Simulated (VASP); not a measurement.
# Rb2Pd (Fm-3m) in VASP: a series of runs, part 2 of 2

VASP 6.6.1.

## Step 4: Single point, PBEsol

The input, INCAR:

```
SYSTEM = Rb2Pd
PREC = Accurate
ENCUT = 520
EDIFF = 1E-6
ISMEAR = 0
SIGMA = 0.05
LREAL = .FALSE.
LASPH = .TRUE.
NELM = 60
ALGO = Normal
ISIF = 2
LWAVE = .FALSE.
LCHARG = .FALSE.
GGA = PS
NBANDS = 21
```

The input, KPOINTS:

```
regular mesh
0
G
  8 8 8
  0 0 0
```

The input, POSCAR:

```
Rb2Pd
1.0
    0.0000000000      3.9857799254      3.9857799254
    3.9857799254      0.0000000000      3.9857799254
    3.9857799254      3.9857799254      0.0000000000
Rb Pd
2 1
Direct
    0.2500000000      0.2500000000      0.2500000000
    0.7500000000      0.7500000000      0.7500000000
    0.0000000000      0.0000000000      0.0000000000
```

On the command line:

```console
cat potpaw_PBE.64/Rb_sv/POTCAR potpaw_PBE.64/Pd/POTCAR > POTCAR
mpirun -np 1 vasp_std > vasp.out
```

It took 71 s on 1 thread of Intel Xeon Platinum 8259CL at 2.50GHz (Skylake/Cascade Lake), shared host; peak memory 0.29 GiB.

It converged, with:

- Free energy: -7.3692 eV
- Pressure: 0.0 GPa
- Band gap on the k mesh: 0.88 eV

Levels at points of the mesh, in eV from the valence-band top:
```
           k point  band 10  band 11  band 12  band 13  band 14  band 15  band 16  band 17  band 18  band 19
(0.00, 0.00, 0.00)    -0.80    -0.80    -0.64    -0.64    -0.64     2.43     2.43     2.43     4.28     4.28
(0.50, 0.00, 0.00)    -0.74    -0.74    -0.68    -0.68    -0.39     0.88     3.32     3.32     4.74     4.74
(0.50, 0.50, 0.00)    -0.87    -0.69    -0.69    -0.66     0.00     0.89     2.51     3.74     3.74     4.30
```

Caveat: the PAW data sets were made with another functional, which shifts forces and pressure a little. A k mesh can miss the band edges.

## Step 5: Relaxation of cell and atoms, PBEsol

The input, INCAR:

```
PREC     = Accurate       # precision mode
ENCUT    = 600            # plane-wave cutoff, eV
EDIFF    = 1E-6           # SCF threshold, eV
ISMEAR   = 0              # smearing method
SIGMA    = 0.02           # smearing width, eV
LREAL    = F              # projectors in reciprocal space
LASPH    = T              # aspherical terms in the spheres
NELM     = 100            # most SCF steps
ALGO     = Normal         # electronic algorithm
ISIF     = 3              # what is computed and relaxed
LWAVE    = F              # write WAVECAR
LCHARG   = F              # write CHGCAR
GGA      = PS             # functional
IBRION   = 2              # ionic algorithm
NSW      = 100            # ionic steps
EDIFFG   = -0.005         # ionic threshold
```

The input, KPOINTS:

```
Automatic mesh
0
Gamma
  6 6 6
```

POSCAR is that of step 4.

Potentials or basis: VASP PAW PBE potentials, release 64 (Rb_sv, Pd).

On the command line:

```console
cat potpaw_PBE.64/Rb_sv/POTCAR potpaw_PBE.64/Pd/POTCAR > POTCAR
mpirun -np 1 vasp_std > vasp.out
```

OUTCAR:

```text
PREC = Accurate
   ENCUT = 600
   EDIFF = 1E-6
   ISMEAR = 0
   LREAL = F
   LASPH = T
   NELM = 100
   ISIF = 3
   GGA = PS
   IBRION = 2
   NSW = 100
   EDIFFG = -0.005

 ion  position               nearest neighbor table
   1  0.250  0.250  0.250-   3 3.45   3 3.45   3 3.45   3 3.45   2 3.99   2 3.99   2 3.99   2 3.99
                             2 3.99   2 3.99
   2  0.750  0.750  0.750-   3 3.45   3 3.45   3 3.45   3 3.45   1 3.99   1 3.99   1 3.99   1 3.99
                             1 3.99   1 3.99
   3  0.000  0.000  0.000-   2 3.45   2 3.45   2 3.45   1 3.45   2 3.45   1 3.45   1 3.45   1 3.45

  LATTYP: Found a face centered cubic cell.
 ALAT       =     7.9715598508

  Lattice vectors:

 A1 = (   0.0000000000,   3.9857799254,   3.9857799254)
 A2 = (   3.9857799254,   0.0000000000,   3.9857799254)
 A3 = (   3.9857799254,   3.9857799254,   0.0000000000)

Analysis of symmetry for initial positions (statically):
=====================================================================
 Subroutine PRICEL returns:
 Original cell was already a primitive cell.

 Routine SETGRP: Setting up the symmetry group for a
 face centered cubic supercell.

 Subroutine GETGRP returns: Found 48 space group operations
 (whereof 48 operations were pure point group operations)
 out of a pool of 48 trial point group operations.

The static configuration has the point symmetry O_h .

Analysis of symmetry for dynamics (positions and initial velocities):
=====================================================================
 Subroutine PRICEL returns:
 Original cell was already a primitive cell.

 Routine SETGRP: Setting up the symmetry group for a
 face centered cubic supercell.

 Subroutine GETGRP returns: Found 48 space group operations
 (whereof 48 operations were pure point group operations)
 out of a pool of 48 trial point group operations.

The dynamic configuration has the point symmetry O_h .

 Subroutine INISYM returns: Found 48 space group operations
[... 110 lines left out ...]
     AMIX_MAG =   1.60;   BMIX_MAG =  1.00
  volume/ion in A,a.u.               =      42.21       284.87
  Fermi-wavevector in a.u.,A,eV,Ry     =   0.989929  1.870695 13.333166  0.979960
  Thomas-Fermi vector in A             =   2.121563
   LORBIT       =      0    0 simple, 1 ext, 2 COOP (PROOUT), +10 PAW based schemes
   GGA     = PS    functional components
   LHFCALC =     F    Hartree Fock is set to
   AEXX    =    0.0000 exact exchange contribution
   IVDW    =     0    specifies the selected vdW correction
   LEPSILON=     F    determine dielectric tensor
   LRPA    =     F    only Hartree local field effects (RPA)
 conjugate gradient relaxation of ions
 non-spin polarized calculation
 Gauss-broadening in eV      SIGMA  =   0.02
  energy-cutoff  :      600.00
  volume of cell :      126.64
 maximum number of plane-waves:      4279
 NGX is ok and might be reduce to    48
   NGX = 23   NGY = 23   NGZ = 23

 number of electron      28.0000001 magnetization

 Free energy of the ion-electron system (eV)
  ---------------------------------------------------
  ext. energy  EPLUGINS =         0.00000000
  ---------------------------------------------------
  free energy    TOTEN  =        -7.36923726 eV

  energy without entropy =       -7.36923726  energy(sigma->0) =       -7.36923726

 E-fermi :   1.0200     XC(G=0):  -7.5358

 val. band max:        0.8704897947   @ k =  -0.3333   0.5000   0.1667
 cond. band min:       1.7527152634   @ k =   0.5000   0.0000   0.0000
 fundamental gap:      0.8822254687
 Fermi energy:         1.0200474045

 k-point     1 :       0.0000    0.0000    0.0000
  band No.  band energies     occupation
      1     -26.3859      2.00000
      2     -26.2996      2.00000
      3     -10.6567      2.00000
      4     -10.6567      2.00000
      5     -10.6567      2.00000
      6     -10.3192      2.00000
[... 313 lines left out ...]
      5     -10.6124      2.00000
      6     -10.3940      2.00000
[... 10 lines left out ...]
     17       3.4409      0.00000
     18       4.8367      0.00000

------------------------ aborting loop because EDIFF is reached ----------------------------------------

  FORCE on cell =-STRESS in cart. coord.  units (eV):
  Direction    XX          YY          ZZ          XY          YZ          ZX
  --------------------------------------------------------------------------------------
  -------------------------------------------------------------------------------------
  Total       -0.0019968     -0.0019968     -0.0019968     -0.0000000     -0.0000000     -0.0000000
  in kB       -0.0252620     -0.0252620     -0.0252620     -0.0000000     -0.0000000     -0.0000000
  external PRESSURE =      -0.0252620 kB  Pullay stress =       0.0000000 kB

 VOLUME and BASIS-vectors are now :
 -----------------------------------------------------------------------------
  energy-cutoff  :      600.00
  volume of cell :      126.64
      direct lattice vectors                 reciprocal lattice vectors
     0.000000000  3.985779925  3.985779925    -0.125445963  0.125445963  0.125445963
     3.985779925  0.000000000  3.985779925     0.125445963 -0.125445963  0.125445963
     3.985779925  3.985779925  0.000000000     0.125445963  0.125445963 -0.125445963

 POSITION                                       TOTAL-FORCE (eV/Angst)
 -----------------------------------------------------------------------------------
      1.99289      1.99289      1.99289        -0.000000     -0.000000     -0.000000
      5.97867      5.97867      5.97867         0.000000      0.000000      0.000000
      0.00000      0.00000      0.00000         0.000000      0.000000     -0.000000
 -----------------------------------------------------------------------------------
    total drift:                               -0.000000     -0.000000      0.000000

  FREE ENERGIE OF THE ION-ELECTRON SYSTEM (eV)
  ---------------------------------------------------
  free  energy   TOTEN  =        -7.3692372573 eV

  energy  without entropy=       -7.3692372573  energy(sigma->0) =       -7.36923726

 reached required accuracy - stopping structural energy minimisation
```

CONTCAR:

```text
Rb2Pd
   1.00000000000000
     0.0000000000000000    3.9857799254000001    3.9857799254000001
     3.9857799254000001    0.0000000000000000    3.9857799254000001
     3.9857799254000001    3.9857799254000001    0.0000000000000000
  Rb              Pd
     2     1
Direct
     0.2500000000000000    0.2500000000000000    0.2500000000000000
     0.7500000000000000    0.7500000000000000    0.7500000000000000
     0.0000000000000000    0.0000000000000000    0.0000000000000000

  0.00000000E+00  0.00000000E+00  0.00000000E+00
  0.00000000E+00  0.00000000E+00  0.00000000E+00
  0.00000000E+00  0.00000000E+00  0.00000000E+00
```

Wall time 51 s (1 thread of Intel Xeon Platinum 8259CL at 2.50GHz (Skylake/Cascade Lake), shared host); peak memory 0.33 GiB.

Results:

- Free energy: -7.3692 eV
- Pressure after relaxing: 0.0 GPa
- Band gap on the k mesh: 0.88 eV

Final structure:
```xyz
3
Lattice="0.0000 3.9858 3.9858 3.9858 0.0000 3.9858 3.9858 3.9858 0.0000" Properties=species:S:1:pos:R:3 pbc="T T T"
Rb    1.9929    1.9929    1.9929
Rb    5.9787    5.9787    5.9787
Pd    0.0000    0.0000    0.0000
```

Levels at points of the mesh, in eV from the valence-band top:
```tsv
k point	band 12	band 13	band 14	band 15	band 16	band 17
(0.00, 0.00, 0.00)	-0.64	-0.64	-0.64	2.43	2.43	2.43
(0.50, 0.00, 0.00)	-0.68	-0.68	-0.39	0.88	3.32	3.32
(0.50, 0.50, 0.00)	-0.69	-0.66	0.00	0.89	2.51	3.74
```

Caveat: the relaxation stopped at its first step, so nothing moved; the PAW data sets were made with another functional, which shifts forces and pressure a little. A k mesh can miss the band edges.

## Step 6: The runs side by side

```tsv
task	cell	k mesh	cutoff (eV)	smearing	gap on the mesh (eV)	pressure (GPa)
single point	as given	6 × 6 × 6	520	gaussian 0.02 eV	0.88	0.0
single point	as given	6 × 6 × 6	520	gaussian 0.05 eV	0.88	0.0
single point	as given	8 × 8 × 8	520	gaussian 0.05 eV	0.88	0.0
relaxation of cell and atoms	relaxed	6 × 6 × 6	600	gaussian 0.02 eV	0.88	0.0
```

Alike in all rows: level PBEsol; potentials or basis VASP PAW PBE potentials, release 64 (Rb_sv, Pd); no spin polarisation.

Caveats: the PAW data sets were made with another functional, which shifts forces and pressure a little; the relaxation stopped at its first step, so nothing moved (at least some runs).

Total energies depend on the potentials used, so only differences within one code and one set of settings carry meaning.
